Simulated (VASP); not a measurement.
# CoGe (w002) (P2_13) in VASP: further runs

Runs on CoGe (w002). Level: PBEsol. Tasks: single point.

Everything below comes from runs of VASP 6.6.1. Logs are shortened: lines on timing, memory, paths and dates and some standing lists are left out, and cuts for length are marked.

### Step 1. The cell of the first run

Symmetry: P2_13, No. 198, cubic system. Conventional cell: a = 4.579 Å, b = 4.579 Å, c = 4.579 Å, α = 90.00°, β = 90.00°, γ = 90.00°. Within 3.1 Å of Co (site symmetry 3) lie 7 Ge at 2.36 to 2.57 Å and 6 Co at 2.81 Å. Ge (site symmetry 3) has 7 Co at 2.36 to 2.57 Å and 6 Ge at 2.84 Å within 3.1 Å.

### Step 2. Single point, PBEsol

INCAR reads:

```
PREC     = Accurate       # precision mode
ENCUT    = 600            # plane-wave cutoff, eV
EDIFF    = 1E-6           # SCF threshold, eV
ISMEAR   = 0              # smearing method
SIGMA    = 0.1            # smearing width, eV
LREAL    = False          # projectors in reciprocal space
LASPH    = True           # aspherical terms in the spheres
NELM     = 120            # most SCF steps
ALGO     = Normal         # electronic algorithm
ISIF     = 2              # what is computed and relaxed
LWAVE    = False          # write WAVECAR
LCHARG   = False          # write CHGCAR
GGA      = PS             # functional
NBANDS   = 56             # bands
GGA_COMPAT= False
```

KPOINTS reads:

```
regular mesh
0
Gamma
  4 4 4
```

POSCAR reads:

```
CoGe
1.0
    4.5794746600      0.0000000000      0.0000000000
    0.0000000000      4.5794746600      0.0000000000
    0.0000000000      0.0000000000      4.5794746600
Co Ge
4 4
Direct
    0.1368306200      0.1368306200      0.1368306200
    0.3631693800      0.8631693800      0.6368306200
    0.6368306200      0.3631693800      0.8631693800
    0.8631693800      0.6368306200      0.3631693800
    0.8398082100      0.8398082100      0.8398082100
    0.6601917900      0.1601917900      0.3398082100
    0.3398082100      0.6601917900      0.1601917900
    0.1601917900      0.3398082100      0.6601917900
```

Potentials or basis: VASP PAW PBE potentials, release 64 (Co, Ge_d).

The run is started by

```bash
cat potpaw_PBE.64/Co/POTCAR potpaw_PBE.64/Ge_d/POTCAR > POTCAR
mpirun -np 1 vasp_std > vasp.out
```

OUTCAR:

```text
PREC = Accurate
   ENCUT = 600
   EDIFF = 1E-6
   ISMEAR = 0
   LREAL = False
   LASPH = True
   NELM = 120
   ISIF = 2
   GGA = PS

 ion  position               nearest neighbor table
   1  0.137  0.137  0.137-   5 2.36   6 2.37   7 2.37   8 2.37   6 2.57   7 2.57   8 2.57   3 2.81
                             4 2.81   2 2.81   2 2.81   4 2.81   3 2.81
   2  0.363  0.863  0.637-   6 2.36   5 2.37   7 2.37   8 2.37   5 2.57   8 2.57   7 2.57   1 2.81
                             1 2.81   3 2.81   3 2.81   4 2.81   4 2.81
   3  0.637  0.363  0.863-   7 2.36   6 2.37   5 2.37   8 2.37   8 2.57   6 2.57   5 2.57   1 2.81
                             4 2.81   2 2.81   2 2.81   4 2.81   1 2.81
   4  0.863  0.637  0.363-   8 2.36   6 2.37   7 2.37   5 2.37   7 2.57   5 2.57   6 2.57   1 2.81
                             3 2.81   2 2.81   1 2.81   2 2.81   3 2.81
   5  0.840  0.840  0.840-   1 2.36   2 2.37   3 2.37   4 2.37   2 2.57   3 2.57   4 2.57   6 2.84
                             7 2.84   8 2.84   6 2.84   8 2.84   7 2.84
   6  0.660  0.160  0.340-   2 2.36   1 2.37   3 2.37   4 2.37   1 2.57   4 2.57   3 2.57   8 2.84
                             5 2.84   5 2.84   7 2.84   7 2.84   8 2.84
   7  0.340  0.660  0.160-   3 2.36   2 2.37   1 2.37   4 2.37   4 2.57   2 2.57   1 2.57   8 2.84
                             5 2.84   8 2.84   6 2.84   6 2.84   5 2.84
   8  0.160  0.340  0.660-   4 2.36   2 2.37   3 2.37   1 2.37   3 2.57   1 2.57   2 2.57   7 2.84
                             5 2.84   7 2.84   5 2.84   6 2.84   6 2.84

  LATTYP: Found a simple cubic cell.
 ALAT       =     4.5794746600

  Lattice vectors:

 A1 = (   4.5794746600,   0.0000000000,   0.0000000000)
 A2 = (   0.0000000000,   4.5794746600,   0.0000000000)
 A3 = (   0.0000000000,   0.0000000000,   4.5794746600)

Analysis of symmetry for initial positions (statically):
=====================================================================
 Subroutine PRICEL returns:
 Original cell was already a primitive cell.

 Routine SETGRP: Setting up the symmetry group for a
 simple cubic supercell.

 Subroutine GETGRP returns: Found 12 space group operations
 (whereof  3 operations were pure point group operations)
 out of a pool of 48 trial point group operations.

The static configuration has the point symmetry C_3 .
 The point group associated with its full space group is T   .

Analysis of symmetry for dynamics (positions and initial velocities):
=====================================================================
 Subroutine PRICEL returns:
 Original cell was already a primitive cell.

 Routine SETGRP: Setting up the symmetry group for a
 simple cubic supercell.

 Subroutine GETGRP returns: Found 12 space group operations
 (whereof  3 operations were pure point group operations)
 out of a pool of 48 trial point group operations.

The dynamic configuration has the point symmetry C_3 .
 The point group associated with its full space group is T   .

 Subroutine INISYM returns: Found 12 space group operations
 (whereof  3 operations are pure point group operations),
 and found     1 'primitive' translations

----------------------------------------------------------------------------------------

                                     Primitive cell

  volume of cell :      96.0389

  direct lattice vectors                    reciprocal lattice vectors
     4.579474660  0.000000000  0.000000000     0.218365659  0.000000000  0.000000000
     0.000000000  4.579474660  0.000000000     0.000000000  0.218365659  0.000000000
     0.000000000  0.000000000  4.579474660     0.000000000  0.000000000  0.218365659

  length of vectors
     4.579474660  4.579474660  4.579474660     0.218365659  0.218365659  0.218365659

  position of ions in fractional coordinates (direct lattice)
     0.136830620  0.136830620  0.136830620
     0.363169380  0.863169380  0.636830620
     0.636830620  0.363169380  0.863169380
     0.863169380  0.636830620  0.363169380
     0.839808210  0.839808210  0.839808210
     0.660191790  0.160191790  0.339808210
     0.339808210  0.660191790  0.160191790
     0.160191790  0.339808210  0.660191790

  ion indices of the primitive-cell ions
   primitive index   ion index
                 1           1
                 2           2
                 3           3
                 4           4
                 5           5
                 6           6
                 7           7
                 8           8

----------------------------------------------------------------------------------------

 KPOINTS: regular mesh

Automatic generation of k-mesh.
 Grid dimensions read from file:
 generate k-points for:    4    4    4

 Generating k-lattice:

  Cartesian coordinates                     Fractional coordinates (reciprocal lattice)
     0.054591415  0.000000000  0.000000000     0.250000000  0.000000000  0.000000000
     0.000000000  0.054591415  0.000000000     0.000000000  0.250000000  0.000000000
     0.000000000  0.000000000  0.054591415     0.000000000  0.000000000  0.250000000

  Length of vectors
     0.054591415  0.054591415  0.054591415

  Shift w.r.t. Gamma in fractional coordinates (k-lattice)
     0.000000000  0.000000000  0.000000000

 Subroutine IBZKPT returns following result:
 ===========================================

 Found     11 irreducible k-points:

 Following reciprocal coordinates:
            Coordinates               Weight
  0.000000  0.000000  0.000000      1.000000
  0.250000  0.000000  0.000000      6.000000
  0.500000  0.000000  0.000000      3.000000
  0.250000  0.250000  0.000000     12.000000
  0.500000  0.250000  0.000000      6.000000
 -0.250000  0.500000  0.000000      6.000000
  0.500000  0.500000  0.000000      3.000000
  0.250000  0.250000  0.250000      8.000000
  0.500000  0.250000  0.250000     12.000000
  0.500000  0.500000  0.250000      6.000000
  0.500000  0.500000  0.500000      1.000000
   k-points           NKPTS =     11   k-points in BZ     NKDIM =     11   number of bands    NBANDS=     56
   number of dos      NEDOS =    301   number of ions     NIONS =      8
   total plane-waves  NPLWV =  64000
   dimension x,y,z NGX =    40 NGY =   40 NGZ =   40
   dimension x,y,z NGXF=    80 NGYF=   80 NGZF=   80
   ions per type =               4   4
   NGX,Y,Z   is equivalent  to a cutoff of  14.52, 14.52, 14.52 a.u.
   NGXF,Y,Z  is equivalent  to a cutoff of  29.04, 29.04, 29.04 a.u.
 SYSTEM =  unknown system
   PREC   = accura    normal or accurate (medium, high low for compatibility)
   ISTART =      0    job   : 0-new  1-cont  2-samecut
   ICHARG =      2    charge: 1-file 2-atom 10-const
   ISPIN  =      1    spin polarized calculation?
   LNONCOLLINEAR =      F non collinear calculations
   LSORBIT =      F    spin-orbit coupling
   LASPH  =      T    aspherical Exc in radial PAW
   ENCUT  =  600.0 eV  44.10 Ry    6.64 a.u.   9.15  9.15  9.15*2*pi/ulx,y,z
   NELM   =    120;   NELMIN=  2; NELMDL= -5     # of ELM steps
   EDIFF  = 0.1E-05   stopping-criterion for ELM
   LREAL  =      F    real-space projection
   EDIFFG = 0.1E-04   stopping-criterion for IOM
   NSW    =      0    number of steps for IOM
   IBRION =     -1    ionic relax: 0-MD 1-quasi-New 2-CG
   NFREE  =      0    steps in history (QN), initial steepest desc. (CG)
   ISIF   =      2    stress and relaxation
   ISYM   =      2    0-nonsym 1-usesym 2-fastsym
   POTIM  = 0.5000    time-step for ionic-motion
   TEBEG  =    0.0;   TEEND  =   0.0 temperature during run
   PSTRESS=    0.0 pullay stress
   NELECT =      92.0000    total number of electrons
   NUPDOWN=      -1.0000    fix difference up-down
   EMIN   =  10.00;   EMAX   =-10.00  energy-range for DOS
   EFERMI =   0.00;   METHOD = LEGACY
   ISMEAR =     0;   SIGMA  =   0.10  broadening in eV -4-tet -1-fermi 0-gaus
   EFERMI_NEDOS =   21; number of points for ismear=-14 and -15
   IALGO  =     38    algorithm
   IMIX   =      4    mixing-type and parameters
     AMIX     =   0.40;   BMIX     =  1.00
     AMIX_MAG =   1.60;   BMIX_MAG =  1.00
  volume/ion in A,a.u.               =      12.00        81.01
  Fermi-wavevector in a.u.,A,eV,Ry     =   1.613820  3.049678 35.435220  2.604415
  Thomas-Fermi vector in A             =   2.708828
   LORBIT       =      0    0 simple, 1 ext, 2 COOP (PROOUT), +10 PAW based schemes
   GGA     = PS    functional components
   LHFCALC =     F    Hartree Fock is set to
   AEXX    =    0.0000 exact exchange contribution
   IVDW    =     0    specifies the selected vdW correction
   LEPSILON=     F    determine dielectric tensor
   LRPA    =     F    only Hartree local field effects (RPA)
 non-spin polarized calculation
 Gauss-broadening in eV      SIGMA  =   0.10
  energy-cutoff  :      600.00
  volume of cell :       96.04
 maximum number of plane-waves:      3220
 NGX is ok and might be reduce to    40
   NGX = 19   NGY = 19   NGZ = 19

 number of electron      92.0000037 magnetization

 Free energy of the ion-electron system (eV)
  ---------------------------------------------------
  ext. energy  EPLUGINS =         0.00000000
  ---------------------------------------------------
  free energy    TOTEN  =       -53.14469994 eV

  energy without entropy =      -53.13513889  energy(sigma->0) =      -53.13991941

 E-fermi :  10.5192     XC(G=0): -13.4388

 val. band max:       10.5039612339   @ k =   0.5000   0.5000   0.0000
 cond. band min:      10.6669868327   @ k =   0.5000   0.5000   0.2500
 fundamental gap:      0.1630255988
 Fermi energy:        10.5192256909

 k-point     1 :       0.0000    0.0000    0.0000
  band No.  band energies     occupation
      1     -14.2509      2.00000
      2     -14.2509      2.00000
      3     -14.2509      2.00000
      4     -14.2074      2.00000
      5     -14.2074      2.00000
      6     -14.2074      2.00000
[... 638 lines left out ...]
     55      16.0967      0.00000
     56      16.0967      0.00000

------------------------ aborting loop because EDIFF is reached ----------------------------------------

  FORCE on cell =-STRESS in cart. coord.  units (eV):
  Direction    XX          YY          ZZ          XY          YZ          ZX
  --------------------------------------------------------------------------------------
  -------------------------------------------------------------------------------------
  Total       -0.6558719     -0.6558719     -0.6558719      0.0000000      0.0000000      0.0000000
  in kB      -10.9416451    -10.9416451    -10.9416451      0.0000000      0.0000000      0.0000000
  external PRESSURE =     -10.9416451 kB  Pullay stress =       0.0000000 kB

 VOLUME and BASIS-vectors are now :
 -----------------------------------------------------------------------------
  energy-cutoff  :      600.00
  volume of cell :       96.04
      direct lattice vectors                 reciprocal lattice vectors
     4.579474660  0.000000000  0.000000000     0.218365659  0.000000000  0.000000000
     0.000000000  4.579474660  0.000000000     0.000000000  0.218365659  0.000000000
     0.000000000  0.000000000  4.579474660     0.000000000  0.000000000  0.218365659

 POSITION                                       TOTAL-FORCE (eV/Angst)
 -----------------------------------------------------------------------------------
      0.62661      0.62661      0.62661         0.024645      0.024645      0.024645
      1.66312      3.95286      2.91635        -0.024645     -0.024645      0.024645
      2.91635      1.66312      3.95286         0.024645     -0.024645     -0.024645
      3.95286      2.91635      1.66312        -0.024645      0.024645     -0.024645
      3.84588      3.84588      3.84588         0.001597      0.001597      0.001597
      3.02333      0.73359      1.55614        -0.001597     -0.001597      0.001597
      1.55614      3.02333      0.73359         0.001597     -0.001597     -0.001597
      0.73359      1.55614      3.02333        -0.001597      0.001597     -0.001597
 -----------------------------------------------------------------------------------
    total drift:                                0.000000     -0.000000     -0.000000

  FREE ENERGIE OF THE ION-ELECTRON SYSTEM (eV)
  ---------------------------------------------------
  free  energy   TOTEN  =       -53.1446999413 eV

  energy  without entropy=      -53.1351388867  energy(sigma->0) =      -53.13991941
```

Run time: 96 s. Hardware: 1 thread of Intel Xeon 6975P-C, shared host; peak memory 0.27 GiB.

Results:

```yaml
Free_energy: -53.1447 eV
Pressure: -1.1 GPa
Largest_force: 0.043 eV/Å
Band_gap_on_the_k_mesh: zero (band 46 reaches 10.50 eV, above the bottom of band 47 at 10.28 eV)
```

Forces in eV/Å, atoms in the order of the input:
```
Co   0.025  0.025  0.025
Co  -0.025 -0.025  0.025
Co   0.025 -0.025 -0.025
Co  -0.025  0.025 -0.025
Ge   0.002  0.002  0.002
Ge  -0.002 -0.002  0.002
Ge   0.002 -0.002 -0.002
Ge  -0.002  0.002 -0.002
```

Caveat: the PAW data sets were made with another functional, which shifts forces and pressure a little.

### Step 3. Single point, PBEsol

This run uses another cell than the first one, of 11.91 Å³/atom, 0.992 times its volume.

INCAR reads:

```
SYSTEM = CoGe
ALGO     = Normal         ! electronic algorithm
EDIFF    = 1E-6           ! SCF threshold, eV
ENCUT    = 600            ! plane-wave cutoff, eV
GGA      = PS             ! functional
GGA_COMPAT= .FALSE.      
ISIF     = 2              ! what is computed and relaxed
ISMEAR   = 0              ! smearing method
LASPH    = .TRUE.         ! aspherical terms in the spheres
LCHARG   = .FALSE.        ! write CHGCAR
LREAL    = .FALSE.        ! projectors in reciprocal space
LWAVE    = .FALSE.        ! write WAVECAR
NBANDS   = 56             ! bands
NELM     = 120            ! most SCF steps
PREC     = Accurate       ! precision mode
SIGMA    = 0.03           ! smearing width, eV
```

KPOINTS reads:

```
k-points
0
G
  12 12 12
  0 0 0
```

POSCAR reads:

```
CoGe
1.0
    4.5674269613      0.0000000000      0.0000000000
    0.0000000000      4.5674269613      0.0000000000
    0.0000000000      0.0000000000      4.5674269613
Co Ge
4 4
Direct
    0.1383272076      0.1383272076      0.1383272076
    0.3616727924      0.8616727924      0.6383272076
    0.6383272076      0.3616727924      0.8616727924
    0.8616727924      0.6383272076      0.3616727924
    0.8400713707      0.8400713707      0.8400713707
    0.6599286293      0.1599286293      0.3400713707
    0.3400713707      0.6599286293      0.1599286293
    0.1599286293      0.3400713707      0.6599286293
```

Potentials or basis: VASP PAW PBE potentials, release 64 (Co, Ge_d).

The run is started by

```bash
cat potpaw_PBE.64/Co/POTCAR potpaw_PBE.64/Ge_d/POTCAR > POTCAR
mpirun -np 1 vasp_std > vasp.out
```

Wall time 11 min (1 thread of Intel Xeon 6975P-C, shared host); peak memory 0.63 GiB.

It converged, with:

- Free energy: -53.1289 eV
- Pressure: 0.2 GPa
- Largest force: 0.008 eV/Å
- Band gap on the k mesh: zero (band 46 reaches 10.61 eV, above the bottom of band 47 at 10.39 eV)

Forces in eV/Å, atoms in the order of the input:
```
Co   0.005  0.005  0.005
Co  -0.005 -0.005  0.005
Co   0.005 -0.005 -0.005
Co  -0.005  0.005 -0.005
Ge   0.000  0.000  0.000
Ge   0.000  0.000  0.000
Ge   0.000  0.000  0.000
Ge   0.000  0.000  0.000
```

Levels at points of the mesh, in eV from the Fermi level:
```
           k point  band 42  band 43  band 44  band 45  band 46  band 47  band 48  band 49  band 50  band 51
(0.00, 0.00, 0.00)    -0.73    -0.66    -0.66    -0.02    -0.02    -0.02     1.93     1.93     1.93     2.90
(0.50, 0.00, 0.00)    -0.88    -0.55    -0.55    -0.38    -0.38     1.01     1.01     1.07     1.07     3.84
(0.50, 0.50, 0.00)    -1.31    -0.84    -0.84     0.03     0.03     0.41     0.41     1.57     1.57     2.27
(0.50, 0.50, 0.50)    -0.98    -0.98    -0.98    -0.19    -0.19    -0.19    -0.19     4.70     4.70     4.70
```

Caveat: the PAW data sets were made with another functional, which shifts forces and pressure a little.
